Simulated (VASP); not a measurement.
# YS (I4mm) in VASP: a series of runs, part 3 of 3

VASP 6.6.1. The steps go on from the part before.

### Step 5. Single point, PBEsol

File INCAR:

```
SYSTEM = YS
  PREC = Accurate
  ENCUT = 520
  EDIFF = 1E-6
  ISMEAR = 0
  SIGMA = 0.15
  LREAL = .False.
  LASPH = .True.
  NELM = 60
  ALGO = Normal
  ISIF = 2
  LWAVE = .False.
  LCHARG = .True.
  GGA = PS
  LELF = .True.
  LVHAR = .True.
  NBANDS = 16
```

File KPOINTS:

```
regular mesh
0
Gamma
  16 16 16
  0 0 0
```

File POSCAR:

```
YS
1.0
    0.0000000000      2.7436500000      2.7436500000
    2.7436500000      0.0000000000      2.7436500000
    2.7436500000      2.7436500000      0.0000000000
Y S
1 1
Direct
    0.4521622656      0.4521622656      0.5478377344
    0.0000000000      0.0000000000      0.0000000000
```

Potentials or basis: VASP PAW PBE potentials, release 64 (Y_sv, S).

Started as:

```console
$ cat potpaw_PBE.64/Y_sv/POTCAR potpaw_PBE.64/S/POTCAR > POTCAR
$ mpirun -np 1 vasp_std > vasp.out
```

OUTCAR:

```text
SYSTEM = YS
   PREC = Accurate
   ENCUT = 520
   EDIFF = 1E-6
   ISMEAR = 0
   LREAL = .False.
   LASPH = .True.
   NELM = 60
   ISIF = 2
   GGA = PS

 ion  position               nearest neighbor table
   1  0.452  0.452  0.548-   2 2.48   2 2.76   2 2.76   2 2.76   2 2.76   2 3.01
   2  0.000  0.000  0.000-   1 2.48   1 2.76   1 2.76   1 2.76   1 2.76   1 3.01

  LATTYP: Found a face centered cubic cell.
 ALAT       =     5.4873000000

  Lattice vectors:

 A1 = (   0.0000000000,   2.7436500000,   2.7436500000)
 A2 = (   2.7436500000,   0.0000000000,   2.7436500000)
 A3 = (   2.7436500000,   2.7436500000,   0.0000000000)

Analysis of symmetry for initial positions (statically):
=====================================================================
 Subroutine PRICEL returns:
 Original cell was already a primitive cell.

 Routine SETGRP: Setting up the symmetry group for a
 face centered cubic supercell.

 Subroutine GETGRP returns: Found  8 space group operations
 (whereof  8 operations were pure point group operations)
 out of a pool of 48 trial point group operations.

The static configuration has the point symmetry C_4v.

Analysis of symmetry for dynamics (positions and initial velocities):
=====================================================================
 Subroutine PRICEL returns:
 Original cell was already a primitive cell.

 Routine SETGRP: Setting up the symmetry group for a
 face centered cubic supercell.

 Subroutine GETGRP returns: Found  8 space group operations
 (whereof  8 operations were pure point group operations)
 out of a pool of 48 trial point group operations.

The dynamic configuration has the point symmetry C_4v.

 Subroutine INISYM returns: Found  8 space group operations
 (whereof  8 operations are pure point group operations),
 and found     1 'primitive' translations

----------------------------------------------------------------------------------------

                                     Primitive cell

  volume of cell :      41.3063

  direct lattice vectors                    reciprocal lattice vectors
[... 109 lines left out ...]
  Fermi-wavevector in a.u.,A,eV,Ry     =   1.217734  2.301184 20.175754  1.482876
  Thomas-Fermi vector in A             =   2.353044
   LORBIT       =      0    0 simple, 1 ext, 2 COOP (PROOUT), +10 PAW based schemes
   GGA     = PS    functional components
   LHFCALC =     F    Hartree Fock is set to
   AEXX    =    0.0000 exact exchange contribution
   IVDW    =     0    specifies the selected vdW correction
   LEPSILON=     F    determine dielectric tensor
   LRPA    =     F    only Hartree local field effects (RPA)
 non-spin polarized calculation
 Gauss-broadening in eV      SIGMA  =   0.15
  energy-cutoff  :      520.00
  volume of cell :       41.31
 maximum number of plane-waves:      1139
 NGX is ok and might be reduce to    30
   NGX = 15   NGY = 15   NGZ = 15

 number of electron      16.9999999 magnetization

 Free energy of the ion-electron system (eV)
  ---------------------------------------------------
  ext. energy  EPLUGINS =         0.00000000
  ---------------------------------------------------
  free energy    TOTEN  =       -15.20790652 eV

  energy without entropy =      -15.19758350  energy(sigma->0) =      -15.20274501

 E-fermi :   6.6833     XC(G=0): -10.6648

 val. band max:        6.6817740268   @ k =   0.0625   0.3125   0.1250
 cond. band min:       6.6887197886   @ k =   0.1250   0.4375   0.2500
 fundamental gap:      0.0069457619
 Fermi energy:         6.6833452361

 k-point     1 :       0.0000    0.0000    0.0000
  band No.  band energies     occupation
      1     -36.4664      2.00000
      2     -16.5023      2.00000
      3     -16.4226      2.00000
      4     -16.4226      2.00000
      5      -8.3529      2.00000
      6       3.0357      2.00000
[... 433 lines left out ...]
      3     -16.5092      2.00000
      4     -16.4627      2.00000
      5      -7.0748      2.00000
      6      -0.3113      2.00000
[... 8 lines left out ...]
     15      13.8892      0.00000
     16      13.9562      0.00000

 [... further k-points ...]

------------------------ aborting loop because EDIFF is reached ----------------------------------------

  FORCE on cell =-STRESS in cart. coord.  units (eV):
  Direction    XX          YY          ZZ          XY          YZ          ZX
  --------------------------------------------------------------------------------------
  -------------------------------------------------------------------------------------
  Total       -0.4826905     -0.4826905      2.2431632      0.0000000      0.0000000      0.0000000
  in kB      -18.7224714    -18.7224714     87.0072297      0.0000000      0.0000000      0.0000000
  external PRESSURE =      16.5207623 kB  Pullay stress =       0.0000000 kB

 VOLUME and BASIS-vectors are now :
 -----------------------------------------------------------------------------
  energy-cutoff  :      520.00
  volume of cell :       41.31
      direct lattice vectors                 reciprocal lattice vectors
     0.000000000  2.743650000  2.743650000    -0.182238988  0.182238988  0.182238988
     2.743650000  0.000000000  2.743650000     0.182238988 -0.182238988  0.182238988
     2.743650000  2.743650000  0.000000000     0.182238988  0.182238988 -0.182238988

 POSITION                                       TOTAL-FORCE (eV/Angst)
 -----------------------------------------------------------------------------------
      2.74365      2.74365      2.48115         0.000000      0.000000      2.193643
      0.00000      0.00000      0.00000         0.000000      0.000000     -2.193643
 -----------------------------------------------------------------------------------
    total drift:                               -0.000000     -0.000000     -0.000130

  FREE ENERGIE OF THE ION-ELECTRON SYSTEM (eV)
  ---------------------------------------------------
  free  energy   TOTEN  =       -15.2079065166 eV

  energy  without entropy=      -15.1975835044  energy(sigma->0) =      -15.20274501
```

OSZICAR:

```text
N       E                     dE             d eps       ncg     rms          rms(c)
DAV:   1     0.591303818618E+02    0.59130E+02   -0.77689E+03 11168   0.957E+02
DAV:   2    -0.118321416173E+02   -0.70963E+02   -0.67131E+02 14960   0.216E+02
DAV:   3    -0.158744422730E+02   -0.40423E+01   -0.40143E+01 17864   0.383E+01
DAV:   4    -0.159660335239E+02   -0.91591E-01   -0.91561E-01 13288   0.564E+00
DAV:   5    -0.159679943579E+02   -0.19608E-02   -0.19608E-02 16160   0.662E-01    0.291E+01
DAV:   6    -0.152693855390E+02    0.69861E+00   -0.94447E-01 13984   0.634E+00    0.206E+01
DAV:   7    -0.152216562138E+02    0.47729E-01   -0.41950E-01 17128   0.420E+00    0.576E+00
DAV:   8    -0.152086218448E+02    0.13034E-01   -0.87961E-02 13672   0.192E+00    0.470E-01
DAV:   9    -0.152079352203E+02    0.68662E-03   -0.59015E-03 12576   0.527E-01    0.230E-01
DAV:  10    -0.152079073712E+02    0.27849E-04   -0.28255E-04 15504   0.135E-01    0.130E-01
DAV:  11    -0.152079112205E+02   -0.38493E-05   -0.95342E-05 14408   0.687E-02    0.798E-02
DAV:  12    -0.152079063742E+02    0.48463E-05   -0.16185E-05 13456   0.309E-02    0.239E-02
DAV:  13    -0.152079065166E+02   -0.14240E-06   -0.89744E-07  8784   0.747E-03
   1 F= -.15207907E+02 E0= -.15202745E+02  d E =-.103230E-01
```

Run time: 7.2 min. Hardware: 1 thread of Intel Xeon 8259CL, shared host; peak memory 0.39 GiB.

Results:

- Free energy: -15.2079 eV
- Pressure: 1.7 GPa
- Largest force: 2.194 eV/Å
- Band gap on the k mesh: zero (an odd number of electrons rules out a gap without spin polarisation)

Forces in eV/Å, atoms in the order of the input:
```
Y    0.000  0.000  2.194
S    0.000  0.000 -2.194
```

Levels at points of the mesh, in eV from the Fermi level:
| k point | band 6 | band 7 | band 8 | band 9 | band 10 | band 11 | band 12 | band 13 |
| --- | --- | --- | --- | --- | --- | --- | --- | --- |
| (0.00, 0.00, 0.00) | -3.65 | -3.63 | -3.63 | -0.07 | 0.21 | 0.21 | 0.77 | 1.16 |
| (0.50, 0.00, 0.00) | -7.07 | -5.19 | -5.14 | 1.73 | 2.57 | 2.79 | 2.99 | 5.13 |
| (0.50, 0.50, 0.00) | -5.36 | -4.06 | -4.06 | -2.30 | 2.09 | 2.92 | 3.71 | 3.82 |
| (0.00, 0.50, 0.50) | -5.49 | -4.57 | -4.08 | -1.72 | 2.12 | 3.07 | 3.86 | 3.92 |

Caveat: the cell differs from its parent crystal (all Y atoms moved +0.263 Å, as atom 1 towards its neighbour atom 2 (S) at 2.744 Å); the stress differs along the axes, from -2 to 9 GPa; the PAW data sets were made with another functional, which shifts forces and pressure a little; an odd number of electrons without spin polarisation forces a metal; a magnetic or distorted state may lie lower.

### Step 6. Single point, PBEsol

File INCAR:

```
SYSTEM = YS
PREC = Accurate
ENCUT = 520
EDIFF = 1E-6
ISMEAR = 0
SIGMA = 0.15
LREAL = .FALSE.
LASPH = .TRUE.
NELM = 80
ALGO = Normal
ISIF = 2
LWAVE = .FALSE.
LCHARG = .FALSE.
GGA = PS
NBANDS = 16
```

File KPOINTS:

```
regular mesh
0
G
  16 16 16
  0 0 0
```

POSCAR, as its differences from that of step 5:

```diff
@@ -8,3 +8,3 @@
 Direct
-    0.4521622656      0.4521622656      0.5478377344
+    0.4658301897      0.4658301897      0.5341698103
     0.0000000000      0.0000000000      0.0000000000
```

Potentials or basis: VASP PAW PBE potentials, release 64 (Y_sv, S).

Started as:

```console
$ cat potpaw_PBE.64/Y_sv/POTCAR potpaw_PBE.64/S/POTCAR > POTCAR
$ mpirun -np 1 vasp_std > vasp.out
```

OUTCAR:

```text
SYSTEM = YS
   PREC = Accurate
   ENCUT = 520
   EDIFF = 1E-6
   ISMEAR = 0
   LREAL = .FALSE.
   LASPH = .TRUE.
   NELM = 80
   ISIF = 2
   GGA = PS

 ion  position               nearest neighbor table
   1  0.466  0.466  0.534-   2 2.56   2 2.75   2 2.75   2 2.75   2 2.75   2 2.93
   2  0.000  0.000  0.000-   1 2.56   1 2.75   1 2.75   1 2.75   1 2.75   1 2.93

  LATTYP: Found a face centered cubic cell.
 ALAT       =     5.4873000000

  Lattice vectors:

 A1 = (   0.0000000000,   2.7436500000,   2.7436500000)
 A2 = (   2.7436500000,   0.0000000000,   2.7436500000)
 A3 = (   2.7436500000,   2.7436500000,   0.0000000000)

Analysis of symmetry for initial positions (statically):
=====================================================================
 Subroutine PRICEL returns:
 Original cell was already a primitive cell.

 Routine SETGRP: Setting up the symmetry group for a
 face centered cubic supercell.

 Subroutine GETGRP returns: Found  8 space group operations
 (whereof  8 operations were pure point group operations)
 out of a pool of 48 trial point group operations.

The static configuration has the point symmetry C_4v.

Analysis of symmetry for dynamics (positions and initial velocities):
=====================================================================
[... 164 lines left out ...]
 Fermi energy:         6.7123290420

 k-point     1 :       0.0000    0.0000    0.0000
  band No.  band energies     occupation
      1     -36.4906      2.00000
      2     -16.4871      2.00000
      3     -16.4479      2.00000
      4     -16.4479      2.00000
      5      -8.3555      2.00000
      6       3.1737      2.00000
[... 433 lines left out ...]
      3     -16.5133      2.00000
      4     -16.4865      2.00000
      5      -7.0669      2.00000
      6      -0.3184      2.00000
[... 8 lines left out ...]
     15      13.5954      0.00000
     16      13.7422      0.00000

 [... further k-points ...]

------------------------ aborting loop because EDIFF is reached ----------------------------------------

  FORCE on cell =-STRESS in cart. coord.  units (eV):
  Direction    XX          YY          ZZ          XY          YZ          ZX
  --------------------------------------------------------------------------------------
  -------------------------------------------------------------------------------------
  Total       -0.4457570     -0.4457570      0.9361860      0.0000000      0.0000000      0.0000000
  in kB      -17.2899050    -17.2899050     36.3125384      0.0000000      0.0000000      0.0000000
  external PRESSURE =       0.5775761 kB  Pullay stress =       0.0000000 kB

 VOLUME and BASIS-vectors are now :
 -----------------------------------------------------------------------------
  energy-cutoff  :      520.00
  volume of cell :       41.31
      direct lattice vectors                 reciprocal lattice vectors
     0.000000000  2.743650000  2.743650000    -0.182238988  0.182238988  0.182238988
     2.743650000  0.000000000  2.743650000     0.182238988 -0.182238988  0.182238988
     2.743650000  2.743650000  0.000000000     0.182238988  0.182238988 -0.182238988

 POSITION                                       TOTAL-FORCE (eV/Angst)
 -----------------------------------------------------------------------------------
      2.74365      2.74365      2.55615         0.000000      0.000000      1.466480
      0.00000      0.00000      0.00000         0.000000      0.000000     -1.466480
 -----------------------------------------------------------------------------------
    total drift:                               -0.000000     -0.000000     -0.000070

  FREE ENERGIE OF THE ION-ELECTRON SYSTEM (eV)
  ---------------------------------------------------
  free  energy   TOTEN  =       -15.3443420528 eV

  energy  without entropy=      -15.3344385519  energy(sigma->0) =      -15.33939030
```

OSZICAR:

```text
N       E                     dE             d eps       ncg     rms          rms(c)
DAV:   1     0.587419954360E+02    0.58742E+02   -0.77679E+03 11168   0.956E+02
DAV:   2    -0.120436238972E+02   -0.70786E+02   -0.66968E+02 15024   0.215E+02
DAV:   3    -0.160105873956E+02   -0.39670E+01   -0.39401E+01 17728   0.379E+01
DAV:   4    -0.161011260941E+02   -0.90539E-01   -0.90511E-01 13432   0.545E+00
DAV:   5    -0.161029507090E+02   -0.18246E-02   -0.18246E-02 16032   0.628E-01    0.279E+01
DAV:   6    -0.154081501842E+02    0.69480E+00   -0.93407E-01 13936   0.625E+00    0.201E+01
DAV:   7    -0.153574769587E+02    0.50673E-01   -0.41067E-01 17280   0.413E+00    0.593E+00
DAV:   8    -0.153451219034E+02    0.12355E-01   -0.85285E-02 13568   0.187E+00    0.495E-01
DAV:   9    -0.153443911929E+02    0.73071E-03   -0.60253E-03 12656   0.524E-01    0.223E-01
DAV:  10    -0.153443426256E+02    0.48567E-04   -0.30073E-04 14864   0.143E-01    0.135E-01
DAV:  11    -0.153443472145E+02   -0.45889E-05   -0.10331E-04 14672   0.715E-02    0.873E-02
DAV:  12    -0.153443419497E+02    0.52648E-05   -0.18285E-05 13608   0.324E-02    0.264E-02
DAV:  13    -0.153443420528E+02   -0.10302E-06   -0.97253E-07  9112   0.784E-03
   1 F= -.15344342E+02 E0= -.15339390E+02  d E =-.990350E-02
```

Wall time 7 min (1 thread of Intel Xeon 8259CL, shared host); peak memory 0.38 GiB.

What came out:

- Free energy: -15.3443 eV
- Pressure: 0.1 GPa
- Largest force: 1.466 eV/Å
- Band gap on the k mesh: zero (an odd number of electrons rules out a gap without spin polarisation)

Forces in eV/Å, atoms in the order of the input:
```
Y    0.000  0.000  1.466
S    0.000  0.000 -1.466
```

Stress tensor (GPa, compression positive):
```
-1.73  0.00  0.00
 0.00 -1.73  0.00
 0.00  0.00  3.63
```

Levels at points of the mesh, in eV from the Fermi level:
```csv
k point,band 6,band 7,band 8,band 9,band 10,band 11,band 12,band 13
"(0.00, 0.00, 0.00)",-3.54,-3.52,-3.52,-0.13,0.02,0.02,0.71,0.98
"(0.50, 0.00, 0.00)",-7.10,-5.22,-5.20,1.85,2.64,2.79,2.89,5.39
"(0.50, 0.50, 0.00)",-5.44,-4.08,-4.08,-2.33,2.00,3.10,3.80,3.83
"(0.00, 0.50, 0.50)",-5.51,-4.37,-4.09,-2.00,2.02,3.12,3.85,3.88
```

Caveat: the cell differs from its parent crystal (all Y atoms moved +0.188 Å, as atom 1 towards its neighbour atom 2 (S) at 2.744 Å); the stress differs along the axes, from -2 to 4 GPa; the PAW data sets were made with another functional, which shifts forces and pressure a little; an odd number of electrons without spin polarisation forces a metal; a magnetic or distorted state may lie lower.

### Step 7. The runs side by side

```csv
cell,gap on the mesh (eV),pressure (GPa),largest force (eV/Å)
"as given, atomic positions A",none,2.7,2.62
"as given, atomic positions B",none,0.8,1.81
"as given, atomic positions C",none,-0.5,1.14
"as given, atomic positions D",none,1.7,2.19
"as given, atomic positions E",none,0.1,1.47
```

Alike in all rows: task single point; level PBEsol; potentials or basis VASP PAW PBE potentials, release 64 (Y_sv, S); no spin polarisation; k mesh 16 × 16 × 16; cutoff (eV) 520; smearing gaussian 0.15 eV.

Caveats: the PAW data sets were made with another functional, which shifts forces and pressure a little; an odd number of electrons without spin polarisation forces a metal; a magnetic or distorted state may lie lower; the stress differs along the axes, from -2 to 12 GPa (at least some runs); the stress differs along the axes, from -2 to 6 GPa (at least some runs); the stress differs along the axes, from -2 to 9 GPa (at least some runs); the stress differs along the axes, from -2 to 4 GPa (at least some runs).

Total energies depend on the potentials used, so only differences within one code and one set of settings carry meaning.
